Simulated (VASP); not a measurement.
# GdSi2Ru2 (I4/mmm) in VASP: single point with r2SCAN

Aim: the single point of GdSi2Ru2 with r2SCAN.

All numbers are computed with VASP 6.6.1; they aren't measurements. Logs are shortened: lines on timing, memory, paths and dates and some standing lists are left out, and cuts for length are marked.

### Step 1. The cell of the first run

Symmetry: I4/mmm, No. 139, tetragonal system. Conventional cell: a = 4.173 Å, b = 4.173 Å, c = 9.610 Å, α = 90.00°, β = 90.00°, γ = 90.00°. Within 4.2 Å of Gd (site symmetry 4/mmm) lie 8 Ru at 3.18 Å and 10 Si at 3.22 to 3.52 Å and 4 Gd at 4.17 Å. Si (site symmetry 4mm) has 4 Ru at 2.37 Å and 1 Si at 2.57 Å and 4 Gd at 3.22 Å within 3.3 Å. Within 3.2 Å of Ru (site symmetry -4m2) lie 4 Si at 2.37 Å and 4 Ru at 2.95 Å and 4 Gd at 3.18 Å.

### Step 2. Single point, r2SCAN, collinear spin, ferromagnetic start

Contents of POSCAR:

```
GdSi2Ru2
1.0
   -2.0866429223      2.0866429223      4.8049976282
    2.0866429223     -2.0866429223      4.8049976282
    2.0866429223      2.0866429223     -4.8049976282
Gd Si Ru
1 2 2
Direct
    0.0000000000      0.0000000000      0.0000000000
    0.3663634105      0.3663634105      0.0000000000
    0.6336365895      0.6336365895      0.0000000000
    0.2500000000      0.7500000000      0.5000000000
    0.7500000000      0.2500000000      0.5000000000
```

Contents of INCAR.step1:

```
PREC = Accurate
ENCUT = 520
ISMEAR = -1
SIGMA = 0.1
LREAL = F
LASPH = T
NELM = 150
ISPIN = 2
MAGMOM = 7 0 0 0 0
LMAXMIX = 6
NBANDS = 39
GGA = PE
ALGO = Normal
EDIFF = 1E-4
LWAVE = T
LCHARG = F
KPAR = 4
```

Contents of INCAR.step2:

```
PREC = Accurate
ENCUT = 520
EDIFF = 1E-6
ISMEAR = -1
SIGMA = 0.1
LREAL = F
LASPH = T
NELM = 150
ALGO = Normal
ISIF = 2
LWAVE = F
LCHARG = F
ISPIN = 2
MAGMOM = 7 0 0 0 0
LORBIT = 11
LMAXMIX = 6
METAGGA = R2SCAN
LMIXTAU = T
NBANDS = 39
ISTART = 1
KPAR = 4
```

Contents of KPOINTS:

```
Automatic mesh
0
Gamma
  11 11 11
```

Potentials or basis: VASP PAW PBE potentials, release 64 (Gd, Si, Ru_pv).

Started as:

```console
$ cat potpaw_PBE.64/Gd/POTCAR potpaw_PBE.64/Si/POTCAR potpaw_PBE.64/Ru_pv/POTCAR > POTCAR
$ cp INCAR.step1 INCAR
$ mpirun -np 4 vasp_std > vasp.out
$ cp INCAR.step2 INCAR
$ mpirun -np 4 vasp_std > vasp.out
```

OUTCAR:

```text
PREC = Accurate
   ENCUT = 520
   EDIFF = 1E-6
   ISMEAR = -1
   LREAL = F
   LASPH = T
   NELM = 150
   ISIF = 2
   ISPIN = 2
   LORBIT = 11
   METAGGA = R2SCAN
   ISTART = 1

 ion  position               nearest neighbor table
   1  0.000  0.000  0.000-   4 3.18   5 3.18   4 3.18   5 3.18   5 3.18   4 3.18   5 3.18   4 3.18
                             3 3.22   3 3.22   2 3.22   2 3.22   3 3.22   2 3.22   3 3.22   2 3.22
   2  0.366  0.366  0.000-   4 2.37   5 2.37   4 2.37   5 2.37   3 2.57   1 3.22   1 3.22   1 3.22
                             1 3.22
   3  0.634  0.634  0.000-   4 2.37   5 2.37   4 2.37   5 2.37   2 2.57   1 3.22   1 3.22   1 3.22
                             1 3.22
   4  0.250  0.750  0.500-   2 2.37   3 2.37   2 2.37   3 2.37   5 2.95   5 2.95   5 2.95   5 2.95
                             1 3.18   1 3.18   1 3.18   1 3.18
   5  0.750  0.250  0.500-   2 2.37   3 2.37   2 2.37   3 2.37   4 2.95   4 2.95   4 2.95   4 2.95
                             1 3.18   1 3.18   1 3.18   1 3.18

  LATTYP: Found a body centered tetragonal cell.
 ALAT       =     4.1732858446
 C/A-ratio  =     2.3027407214

  Lattice vectors:

 A1 = (  -2.0866429223,   2.0866429223,   4.8049976282)
 A2 = (   2.0866429223,  -2.0866429223,   4.8049976282)
 A3 = (   2.0866429223,   2.0866429223,  -4.8049976282)

Analysis of symmetry for initial positions (statically):
=====================================================================
 Subroutine PRICEL returns:
 Original cell was already a primitive cell.

 Routine SETGRP: Setting up the symmetry group for a
 body centered tetragonal supercell.

 Subroutine GETGRP returns: Found 16 space group operations
 (whereof 16 operations were pure point group operations)
 out of a pool of 16 trial point group operations.

The static configuration has the point symmetry D_4h.

Analysis of symmetry for dynamics (positions and initial velocities):
=====================================================================
 Subroutine PRICEL returns:
 Original cell was already a primitive cell.

 Routine SETGRP: Setting up the symmetry group for a
 body centered tetragonal supercell.

 Subroutine GETGRP returns: Found 16 space group operations
 (whereof 16 operations were pure point group operations)
 out of a pool of 16 trial point group operations.

The dynamic configuration has the point symmetry D_4h.

Analysis of structural, dynamic, and magnetic symmetry:
=====================================================================
 Subroutine PRICEL returns:
 Original cell was already a primitive cell.

 Routine SETGRP: Setting up the symmetry group for a
 body centered tetragonal supercell.

 Subroutine GETGRP returns: Found 16 space group operations
 (whereof 16 operations were pure point group operations)
 out of a pool of 16 trial point group operations.

The overall configuration has the point symmetry D_4h.

 Subroutine INISYM returns: Found 16 space group operations
 (whereof 16 operations are pure point group operations),
 and found     1 'primitive' translations

----------------------------------------------------------------------------------------

                                     Primitive cell

  volume of cell :      83.6854

  direct lattice vectors                    reciprocal lattice vectors
    -2.086642922  2.086642922  4.804997628     0.000000000  0.239619340  0.104058324
     2.086642922 -2.086642922  4.804997628     0.239619340  0.000000000  0.104058324
     2.086642922  2.086642922 -4.804997628     0.239619340  0.239619340  0.000000000

  length of vectors
     5.638808347  5.638808347  5.638808347     0.261238517  0.261238517  0.338872921

  position of ions in fractional coordinates (direct lattice)
     0.000000000  0.000000000  0.000000000
     0.366363410  0.366363410  0.000000000
     0.633636590  0.633636590  0.000000000
     0.250000000  0.750000000  0.500000000
     0.750000000  0.250000000  0.500000000

  ion indices of the primitive-cell ions
   primitive index   ion index
[... 27 lines left out ...]
 Subroutine IBZKPT returns following result:
 ===========================================

 Found    126 irreducible k-points:

 Following reciprocal coordinates:
            Coordinates               Weight
  0.000000  0.000000  0.000000      1.000000
  0.090909  0.000000 -0.000000      8.000000
  0.181818 -0.000000  0.000000      8.000000
  0.272727 -0.000000  0.000000      8.000000
  0.363636 -0.000000  0.000000      8.000000
  0.454545 -0.000000  0.000000      8.000000
[... 16 lines left out ...]
 -0.272727  0.181818  0.000000     16.000000
 -0.181818  0.181818  0.000000      4.000000
 [... further k-points ...]
   k-points           NKPTS =    126   k-points in BZ     NKDIM =    126   number of bands    NBANDS=     39
   number of dos      NEDOS =    301   number of ions     NIONS =      5
   total plane-waves  NPLWV =  74088
   dimension x,y,z NGX =    42 NGY =   42 NGZ =   42
   dimension x,y,z NGXF=    84 NGYF=   84 NGZF=   84
   ions per type =               1   2   2
   NGX,Y,Z   is equivalent  to a cutoff of  12.38, 12.38, 12.38 a.u.
   NGXF,Y,Z  is equivalent  to a cutoff of  24.77, 24.77, 24.77 a.u.
 SYSTEM =  unknown system
   PREC   = accura    normal or accurate (medium, high low for compatibility)
   ISTART =      1    job   : 0-new  1-cont  2-samecut
   ICHARG =      0    charge: 1-file 2-atom 10-const
   ISPIN  =      2    spin polarized calculation?
   LNONCOLLINEAR =      F non collinear calculations
   LSORBIT =      F    spin-orbit coupling
   LASPH  =      T    aspherical Exc in radial PAW
   ENCUT  =  520.0 eV  38.22 Ry    6.18 a.u.  10.48 10.48 10.48*2*pi/ulx,y,z
   NELM   =    150;   NELMIN=  2; NELMDL=  0     # of ELM steps
   EDIFF  = 0.1E-05   stopping-criterion for ELM
   LREAL  =      F    real-space projection
   EDIFFG = 0.1E-04   stopping-criterion for IOM
   NSW    =      0    number of steps for IOM
   IBRION =     -1    ionic relax: 0-MD 1-quasi-New 2-CG
   NFREE  =      0    steps in history (QN), initial steepest desc. (CG)
   ISIF   =      2    stress and relaxation
   ISYM   =      2    0-nonsym 1-usesym 2-fastsym
   POTIM  = 0.5000    time-step for ionic-motion
   TEBEG  =    0.0;   TEEND  =   0.0 temperature during run
   PSTRESS=    0.0 pullay stress
   NELECT =      54.0000    total number of electrons
   NUPDOWN=      -1.0000    fix difference up-down
   EMIN   =  10.00;   EMAX   =-10.00  energy-range for DOS
   EFERMI =   0.00;   METHOD = LEGACY
   ISMEAR =    -1;   SIGMA  =   0.10  broadening in eV -4-tet -1-fermi 0-gaus
   EFERMI_NEDOS =   21; number of points for ismear=-14 and -15
   IALGO  =     38    algorithm
   IMIX   =      4    mixing-type and parameters
     AMIX     =   0.40;   BMIX     =  1.00
     AMIX_MAG =   1.60;   BMIX_MAG =  1.00
  volume/ion in A,a.u.               =      16.74       112.95
  Fermi-wavevector in a.u.,A,eV,Ry     =   1.414674  2.673346 27.229361  2.001302
  Thomas-Fermi vector in A             =   2.536191
   LORBIT       =     11    0 simple, 1 ext, 2 COOP (PROOUT), +10 PAW based schemes
   METAGGA = R2SCAN    functional components
   LHFCALC =     F    Hartree Fock is set to
   AEXX    =    0.0000 exact exchange contribution
   IVDW    =     0    specifies the selected vdW correction
   LEPSILON=     F    determine dielectric tensor
   LRPA    =     F    only Hartree local field effects (RPA)
 spin polarized calculation
  energy-cutoff  :      520.00
  volume of cell :       83.69
 maximum number of plane-waves:      2269
 NGX is ok and might be reduce to    42
   NGX = 21   NGY = 21   NGZ = 21

 number of electron      54.0000008 magnetization       7.2136945

 Free energy of the ion-electron system (eV)
  ---------------------------------------------------
  ext. energy  EPLUGINS =         0.00000000
  ---------------------------------------------------
  free energy    TOTEN  =      -114.23884376 eV

  energy without entropy =     -114.16467220  energy(sigma->0) =     -114.20175798

 E-fermi :   8.3178     XC(G=0): -12.7695

 val. band max:        8.3142010399   @ k =   0.3636   0.1818   0.0000
 cond. band min:       8.3216757358   @ k =  -0.3636  -0.4545   0.3636
 fundamental gap:      0.0074746959
 Fermi energy:         8.3178243853

 spin component 1

 k-point     1 :       0.0000    0.0000    0.0000
  band No.  band energies     occupation
      1     -38.4530      1.00000
      2     -35.3342      1.00000
      3     -35.3342      1.00000
      4     -35.1030      1.00000
      5     -35.1030      1.00000
      6     -35.0825      1.00000
[... 997 lines left out ...]
     38      14.0404      0.00000
     39      14.3162      0.00000

 [... further k-points ...]

 spin component 2

 k-point     1 :       0.0000    0.0000    0.0000
  band No.  band energies     occupation
      1     -35.3476      1.00000
      2     -35.3476      1.00000
      3     -35.1182      1.00000
      4     -35.1158      1.00000
      5     -35.1158      1.00000
      6     -35.0606      1.00000
[... 997 lines left out ...]
     38      14.7586      0.00000
     39      15.2576      0.00000

 [... further k-points ...]
[... 5 lines left out ...]
  --------------------------------------------------------------------------------------
  -------------------------------------------------------------------------------------
  Total        0.1700618      0.1700618      0.0426498      0.0000000     -0.0000000      0.0000000
  in kB        3.2558765      3.2558765      0.8165409      0.0000000     -0.0000000      0.0000000
  external PRESSURE =       2.4427646 kB  Pullay stress =       0.0000000 kB

 VOLUME and BASIS-vectors are now :
 -----------------------------------------------------------------------------
  energy-cutoff  :      520.00
  volume of cell :       83.69
      direct lattice vectors                 reciprocal lattice vectors
    -2.086642922  2.086642922  4.804997628     0.000000000  0.239619340  0.104058324
     2.086642922 -2.086642922  4.804997628     0.239619340  0.000000000  0.104058324
     2.086642922  2.086642922 -4.804997628     0.239619340  0.239619340  0.000000000

 POSITION                                       TOTAL-FORCE (eV/Angst)
 -----------------------------------------------------------------------------------
      0.00000      0.00000      0.00000        -0.000000     -0.000000      0.000000
      0.00000      0.00000      3.52075        -0.000000     -0.000000      0.048412
      0.00000      0.00000      6.08924         0.000000      0.000000     -0.048412
      2.08664     -0.00000      2.40250        -0.000000     -0.000000     -0.000000
     -0.00000      2.08664      2.40250        -0.000000     -0.000000     -0.000000
 -----------------------------------------------------------------------------------
    total drift:                               -0.000000     -0.000000      0.000000

  FREE ENERGIE OF THE ION-ELECTRON SYSTEM (eV)
  ---------------------------------------------------
  free  energy   TOTEN  =      -114.2388437640 eV

  energy  without entropy=     -114.1646722024  energy(sigma->0) =     -114.20175798

 total charge

# of ion       s       p       d       f       tot
--------------------------------------------------
    1        2.036   5.653   0.500   6.971  15.160
    2        0.752   0.943   0.000   0.000   1.695
    3        0.752   0.943   0.000   0.000   1.695
    4        0.360   6.289   6.212   0.000  12.861
    5        0.360   6.289   6.212   0.000  12.861
--------------------------------------------------
tot          4.261  20.118  12.924   6.971  44.273

 magnetization (x)

# of ion       s       p       d       f       tot
--------------------------------------------------
    1       -0.009  -0.130   0.107   6.865   6.833
    2       -0.004  -0.006   0.000   0.000  -0.010
    3       -0.004  -0.006   0.000   0.000  -0.010
    4       -0.003   0.004  -0.021   0.000  -0.019
    5       -0.003   0.004  -0.021   0.000  -0.019
--------------------------------------------------
tot         -0.022  -0.134   0.066   6.865   6.774
```

It took 36 min on 4 MPI ranks of Intel Xeon Platinum 8259CL at 2.50GHz (Skylake/Cascade Lake), shared host; peak memory 0.84 GiB.

What came out:

```yaml
Free_energy: -114.2388 eV
Pressure: 0.2 GPa
Largest_force: 0.048 eV/Å
Net_moment: 7.21 μB per cell
Site_moments: Gd +6.83; Si -0.01; Ru -0.02 μB
Valence_electrons_inside_the_program's_atomic_spheres: Gd 15.16; Si 1.70; Ru 12.86
```

Forces in eV/Å, atoms in the order of the input:
```
Gd   0.000  0.000  0.000
Si   0.000  0.000  0.048
Si   0.000  0.000 -0.048
Ru   0.000  0.000  0.000
Ru   0.000  0.000  0.000
```

Stress tensor (GPa, compression positive):
```
0.33 0.00 0.00
0.00 0.33 0.00
0.00 0.00 0.08
```

Caveat: the PAW data sets were made with another functional, which shifts forces and pressure a little; spin-orbit coupling is left out, which moves the levels of the heavy elements; semilocal functionals describe open f shells poorly, which spoils levels, moments and volumes. The state reached can hang on the start; a lower one may exist.
